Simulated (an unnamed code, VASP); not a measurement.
# Cross-check of AlAs between VASP and the unnamed code, part 2 of 2

Aim: how closely do two programs agree when they are given the same cell, functional and k mesh? The cell is taken from a series of runs on this material, whose earlier steps may have relaxed, scaled, displaced or heated it; both programs get it as it stands.

VASP 6.6.1 and the unnamed code.

So far: Set-up; VASP: zone-centre phonons, LDA.

## (3) the unnamed code: zone-centre phonons, LDA

Level of this step: the unnamed code beside VASP: Kohn-Sham DFT, plane waves, LDA (unnamed code).

The unnamed code runs on its PAW soft_1 files.

The same cell, functional (in two slightly different forms) and mesh now go to the unnamed code, which takes its cutoff from its data sets.

Input file input.yaml:

```yaml
crystal:
  lattice:
    - [0.0, 2.8696357615, 2.8696357615]
    - [2.8696357615, 0.0, 2.8696357615]
    - [2.8696357615, 2.8696357615, 0.0]
  atoms:
    - { symbol: Al, position: [0.0, 0.0, 0.0] }
    - { symbol: As, position: [0.75, 0.75, 0.75] }
kpoints:
  mp_grid: { grid: [12, 12, 12] }
hamiltonian:
  xc: lda
  pseudopotentials: { kind: paw, paw: { folder: soft_1 }, xc_functional: pbe }
scf:
  occupations: { method: fixed }
output:
  eigenvalues: true
phonons:
  method: dfpt
  dielectric: true
  rigid_motions: translations
```

Command:

```sh
dft run input.yaml --threads 4 --pin off --max-ram 10240MiB --backend cpu --events-out ev --progress --plain --runs-dir out
```

Numbers of over 12 decimals in the logs are rounded to 6 here.

The program printed:

```text
Engine: dft, x86_64-unknown-linux-gnu
Pseudopotentials: kind: paw
Pseudopotential: Al, paw, valence charge 3, recommended cutoff 420 eV (normal), soft_1/Al.paw
Pseudopotential: As, paw, valence charge 15, recommended cutoff 420 eV (normal), soft_1/As.paw
Functional definition: SPW92
  exchange = slater_x
  correlation = pw_c
Crystal: 2 atoms, lattice volume = 47.262 Å³
Basis set: ecut = 420 eV, 941 PW (Γ), exchange–correlation on 60×60×60 points (8 copies of the dense FFT grid, shifted against one another)
Bands: 13, of which v1, the nominal top of the filled ones, is band 9 counted from 1 (8 counted from 0)
Symmetry: 24 space group operations
k-points: 280 of 1728 (irreducible under 4 space group operations, time reversal used)
Non-local potential: Al, projectors of the file, l = 0: 2, l = 1: 2, l = 2: 1
Non-local potential: As, projectors of the file, l = 0: 2, l = 1: 2, l = 2: 3, l = 3: 1
PAW form: soft (Blöchl's): semilocal exchange-correlation on the pseudo side does not see the compensation charge
PAW frozen core: Al, regenerated for the run's functional, and the local potential with it (the file was generated under x = pbe(κ = 0.804, μ = 0.219515), c = pbe(β = 0.066725))
PAW frozen core: As, regenerated for the run's functional, and the local potential with it (the file was generated under x = pbe(κ = 0.804, μ = 0.219515), c = pbe(β = 0.066725))
PAW one-centre angular grid: Al, 110 points (default); XC on 64 Gauss nodes
PAW one-centre angular grid: As, 590 points (default); XC on 64 Gauss nodes
Initial density: superposition of atomic densities (chi_scale 0.1, normalization cell, long waves kept (reshape's long-wave potential 0.00 eV rms))
Initial wavefunctions: pseudopotential atomic-orbital guess
Functional: x = slater, c = lda
SCF iter   1: F=—  HF=-5287.700199 eV  |F-HF|=—  |Δ(HF+E_count)|=         —  Δρ=3.54e-2  dr2=7.25e-1  ethr=3.10e-3  ⟨swp⟩=4.7  Hψ=18762  notcnv=0  defer=499
preconditioner: auto → none  [insulator: Δε(μ)=1.805 eV  Ē_g=9.899 eV  n_scr=14 (ndim 8)  ℏωp=15.3 eV  f_vac=0.000  ε∞_Penn≈3.4]
SCF iter   2: F=—  HF=-5287.487964 eV  |F-HF|=—  |Δ(HF+E_count)|=   2.12e-1  Δρ=1.50e-2  dr2=8.02e-2  ethr=3.10e-3  ⟨swp⟩=2.0  Hψ=6709  notcnv=0  defer=486
SCF iter   3: F=—  HF=-5287.465367 eV  |F-HF|=—  |Δ(HF+E_count)|=   2.26e-2  Δρ=4.28e-3  dr2=9.16e-3  ethr=4.46e-4  ⟨swp⟩=2.9  Hψ=6743  notcnv=0  defer=513
SCF iter   4: F=—  HF=-5287.461868 eV  |F-HF|=—  |Δ(HF+E_count)|=   3.50e-3  Δρ=8.43e-4  dr2=1.91e-4  ethr=5.09e-5  ⟨swp⟩=2.5  Hψ=6598  notcnv=0  defer=548
SCF iter   5: F=—  HF=-5287.461830 eV  |F-HF|=—  |Δ(HF+E_count)|=   3.78e-5  Δρ=1.72e-4  dr2=5.41e-6  ethr=1.06e-6  ⟨swp⟩=3.0  Hψ=5812  notcnv=0  defer=548
SCF iter   6: F=—  HF=-5287.461830 eV  |F-HF|=—  |Δ(HF+E_count)|=   5.52e-8  Δρ=1.95e-5  dr2=6.45e-8  ethr=3.01e-8  ⟨swp⟩=2.0  Hψ=6009  notcnv=0
SCF iter   7: F=—  HF=-5287.461831 eV  |F-HF|=—  |Δ(HF+E_count)|=   2.31e-7  Δρ=9.45e-7  dr2=3.22e-10  ethr=3.58e-10  ⟨swp⟩=2.2  Hψ=5987  notcnv=0
SCF iter   8: F=-5287.461831 eV  HF=-5287.461831 eV  |F-HF|=0.00e0  |Δ(HF+E_count)|=  2.27e-10  Δρ=6.85e-8  dr2=8.99e-13  ethr=1.00e-12  ⟨swp⟩=7.4  Hψ=21318  notcnv=0
SCF 1 converged in 8 iterations: F = -5287.461831 eV  dr2 = 8.99e-13
  greatest PAW one-centre occupation: 0.999 electrons in one spin orbital (limit 2), on the As atom at site 1 (counted from 0), in its partial waves of l = 2
NSCF: frozen V_eff on 1 k-points
DFPT response loops at Γ: preconditioner auto → none (the input reference at scf.mixing.eps_inf says where Resta's filter doesn't serve); β = 0.50; Broyden in place of MSR1
── the response to a field inside a basis, on 12×12×12 k-points: an SCF that follows is theirs, and a resumed run solves both again ──
Bands: 10, of which v1, the nominal top of the filled ones, is band 9 counted from 1 (8 counted from 0)
k-points: 182 of 1728 (irreducible under 6 space group operations, time reversal used)
Initial density: handed on by an earlier stage of this run
Initial wavefunctions: pseudopotential atomic-orbital guess (no wavefunctions were taken with the density)
Eigensolver: Dense (182 Hₖ)
SCF iter   1: F=—  HF=-5287.460673 eV  |F-HF|=—  |Δ(HF+E_count)|=         —  Δρ=7.18e-5  dr2=9.35e-7  ethr=1.00e-1
preconditioner: auto → none  [insulator: Δε(μ)=1.506 eV  Ē_g=7.471 eV  n_scr=14 (ndim 8)  ℏωp=15.3 eV  f_vac=0.004  ε∞_Penn≈5.2]
SCF iter   2: F=—  HF=-5287.460673 eV  |F-HF|=—  |Δ(HF+E_count)|=   2.93e-7  Δρ=3.99e-5  dr2=3.25e-7  ethr=5.19e-9
SCF iter   3: F=-5287.460673 eV  HF=-5287.460673 eV  |F-HF|=4.14e-8  |Δ(HF+E_count)|=   3.52e-8  Δρ=8.68e-6  dr2=3.10e-8  ethr=1.81e-9
SCF 1 converged in 3 iterations: F = -5287.460673 eV  dr2 = 3.10e-8
DFPT response loops at Γ: mixed as the last ones told, above
WARN: field response: ε∞ stands inside a basis, on 12×12×12 points; the force constants stand on the 12×12×12 k-mesh, whose period is 12.52 times the interband length at k = (0.0000, 0.0000, 0.0000), direct gap 1.531 eV, under 14: take them and everything formed from them as unconverged, and compare with a denser kpoints.mp_grid
SCF converged after 8 iterations
Free energy (F): -5287.461831 eV
Harris-Foulkes:  -5287.461831 eV  (|F-HF|=0.00e0)
Internal energy: -5287.461831 eV  (E = F + TS)
E sigma→0 (E₀):  -5287.461831 eV
Fermi energy:    5.431508 eV
--- Per-component energies (eV) ---
  E_band       = -284.248729
  E_kinetic    = 120.133753
  E_local      = -2418.880792  (includes V_loc(G=0)·N_el)
  E_nonlocal   = -379.122326
  E_hartree    = 1309.416715
  E_xc         = -107.163258
  E_vxc        = -102.936833  (∫ρ·V_xc dr)
  E_paw        = -2377.552892  (= ΣΔE_a)
  E_vpaw       = -122.275923  (= ΣTr[D̂ρ^β])
  E_aug_tail   = -0.000011  (compensation charges beyond the density's cutoff)
  E_ewald      = -1436.423966
  E_core_change = 2.130946  (= ΣΔE_core)
  E_smearing   = -0.000000  (= −TS)
  E_closure    = -0.000000  (closes the sum)
  Σ components = -5287.461831   (vs F -5287.461831, Δ=0.00e0)
--- Band table (eV; the first three rows and the last of 280) ---
  k-point 0: bands = [... 5 lower, -6.2536, 5.4315, 5.4315, 5.4315, 6.9626, 9.6279, 9.6279, 9.6279]
  k-point 1: bands = [... 5 lower, -6.1892, 4.6074, 5.3588, 5.3588, 7.5584, 9.7085, 9.7587, 9.7587]
  k-point 2: bands = [... 5 lower, -6.0021, 3.3225, 5.1808, 5.1808, 7.9067, 10.0458, 10.0458, 10.3536]
  k-point 279: bands = [... 5 lower, -4.4164, 0.4517, 2.3966, 2.7382, 9.6668, 10.7843, 10.9013, 11.3683]
--- Phonons (Γ-DFPT): 2 representative perturbations + reference, on 280 of 1728 k-points (Σ response iterations 6) ---
  k mesh reduced under 4 symmetry operations, with k and −k counted as one. Each operation leaves every solved perturbation unchanged. A smaller set is not considered because the run solves the response to a homogeneous field
  ASR residual: 2.132e-5 → 0.000e0 eV/Å²; symmetrization residual: 6.752e-7 eV/Å²
  ASR residual per site (eV/Å²): 1.27e-5 2.13e-5
  Γ frequencies (cm⁻¹): 0.00 0.00 0.00 334.75 334.75 334.75
  ε∞ (high-frequency dielectric tensor):
        9.847842     0.000000    -0.000000
        0.000000     9.847842     0.000000
       -0.000000     0.000000     9.847842
  ε⁰ (static dielectric tensor: ions relaxed, cell fixed):
       12.099072     0.000000    -0.000000
        0.000000    12.099072     0.000000
       -0.000000     0.000000    12.099072
  ε⁰ − ε∞ (ionic part):
        2.251231     0.000000     0.000000
        0.000000     2.251231     0.000000
        0.000000     0.000000     2.251231
  softest optical mode at Γ: 334.75 cm⁻¹; the repairs (sum rule, projections) moved no ω² at Γ by more than (0.41 cm⁻¹)²
  Born effective charges Z* (e; rows j = field, columns β = displacement):
    site 0:
         2.19237   -0.00000    0.00000
         0.00000    2.19237    0.00000
        -0.00000   -0.00000    2.19237
    site 1:
        -2.19237    0.00000   -0.00000
        -0.00000   -2.19237   -0.00000
         0.00000    0.00000   -2.19237
  Z* charge neutrality: 9.317e-5 e pre-enforcement
  solved inside a basis spanned on kpoints, on 12×12×12 k-points, its susceptibility summed on 16×16×16: ε∞ is read to err by 3.0e-2, Z* by 1.6e-2 e (field_mesh: kpoints solves on kpoints); Z* is corrected for what the basis lacks
  optical modes at Γ without the LO–TO term, one row a degenerate level:
      ω (cm⁻¹)  modes    IR ((D/Å)²/amu)
        334.75      3            16.7698
  optical modes at Γ + LO–TO along q̂ = [1.0000, 0.0000, 0.0000]:
      ω (cm⁻¹)  modes    IR ((D/Å)²/amu)
        334.75      2            11.1798
        371.04      1             5.5899
  optical modes at Γ + LO–TO along q̂ = [0.0000, 1.0000, 0.0000]:
      ω (cm⁻¹)  modes    IR ((D/Å)²/amu)
        334.75      2            11.1798
        371.04      1             5.5899
  optical modes at Γ + LO–TO along q̂ = [0.0000, 0.0000, 1.0000]:
      ω (cm⁻¹)  modes    IR ((D/Å)²/amu)
        334.75      2            11.1798
        371.04      1             5.5899
```

Run time: 29 s. Hardware: 4 threads of AMD EPYC 7B13 (Zen 3), shared host; peak memory 0.93 GiB.

In the SCF lines HF is the Harris–Foulkes energy and dr2 the Hartree energy of the density residual, in eV; the loop may stop once dr2 is under the threshold and the program's other checks hold. Hψ counts applications of the Hamiltonian.

## (4) Side by side

Known differences besides the potentials themselves: the two LDA forms differ slightly; fixed occupations in the unnamed code, narrow Gaussian smearing in VASP; VASP's response is taken on the typed mesh, the unnamed code refines its own for the field response alone; the data sets hold 18 valence electrons in the unnamed code (on its PAW soft_1 files) and 8 in VASP; the cutoff is 420 eV in the unnamed code and 500 eV in VASP; VASP's log shows a relativistic correction to its local exchange, the unnamed code's none. Total energies have different zeros and are not compared.

The two programs side by side:

```csv
quantity,unnamed code,VASP,difference
ε∞ xx,9.85,9.92,-0.75 %
ε∞ yy,9.85,9.92,-0.75 %
ε∞ zz,9.85,9.92,-0.75 %
Born charge of Al1 (mean of the diagonal) (e),2.19,2.17,+0.02
Born charge of As2 (mean of the diagonal) (e),-2.19,-2.17,-0.02
optical mode 1 to 3 (cm⁻¹),334.8,337.1,-0.69 %
```

Modes are paired by rising frequency, not by their patterns, so a pair may set unlike modes beside each other; they are those without the splitting of longitudinal modes.

## (5) Results

| Quantity | Value |
| --- | --- |
| r.m.s. difference of the optical zone-centre modes, each program's sorted by frequency (zone-centre phonons, LDA) | 2.3 cm⁻¹ |
| difference in ε∞ xx (zone-centre phonons, LDA) | -0.7 % |

What this shows: The r.m.s. difference of the optical zone-centre modes, each program's sorted by frequency is 2.3 cm⁻¹ (zone-centre phonons, LDA). The data sets hold unlike numbers of valence electrons (18 in the unnamed code and 8 in VASP), so part of the differences may come from the potentials. Among the rows given in per cent, the largest difference of the zone-centre phonons, LDA pair is in ε∞ xx, -0.7 %. How closely two codes agree says nothing of how well the functional describes the real material.

[Lines on the potential files, build, host, timing and source positions are cut from VASP's logs without a mark.]

[Logs are printed without paths, hosts, clocks, repeated set-up lines and the standing remarks that a program may print on its own settings, such as how far it seeks lower states.]

[Hosts, paths, dates, database ids (printed as entryN), source tags and the programs' standing remarks are cut or masked in the printed files.]

[VASP runs that did not converge can be left out without a line of their own.]
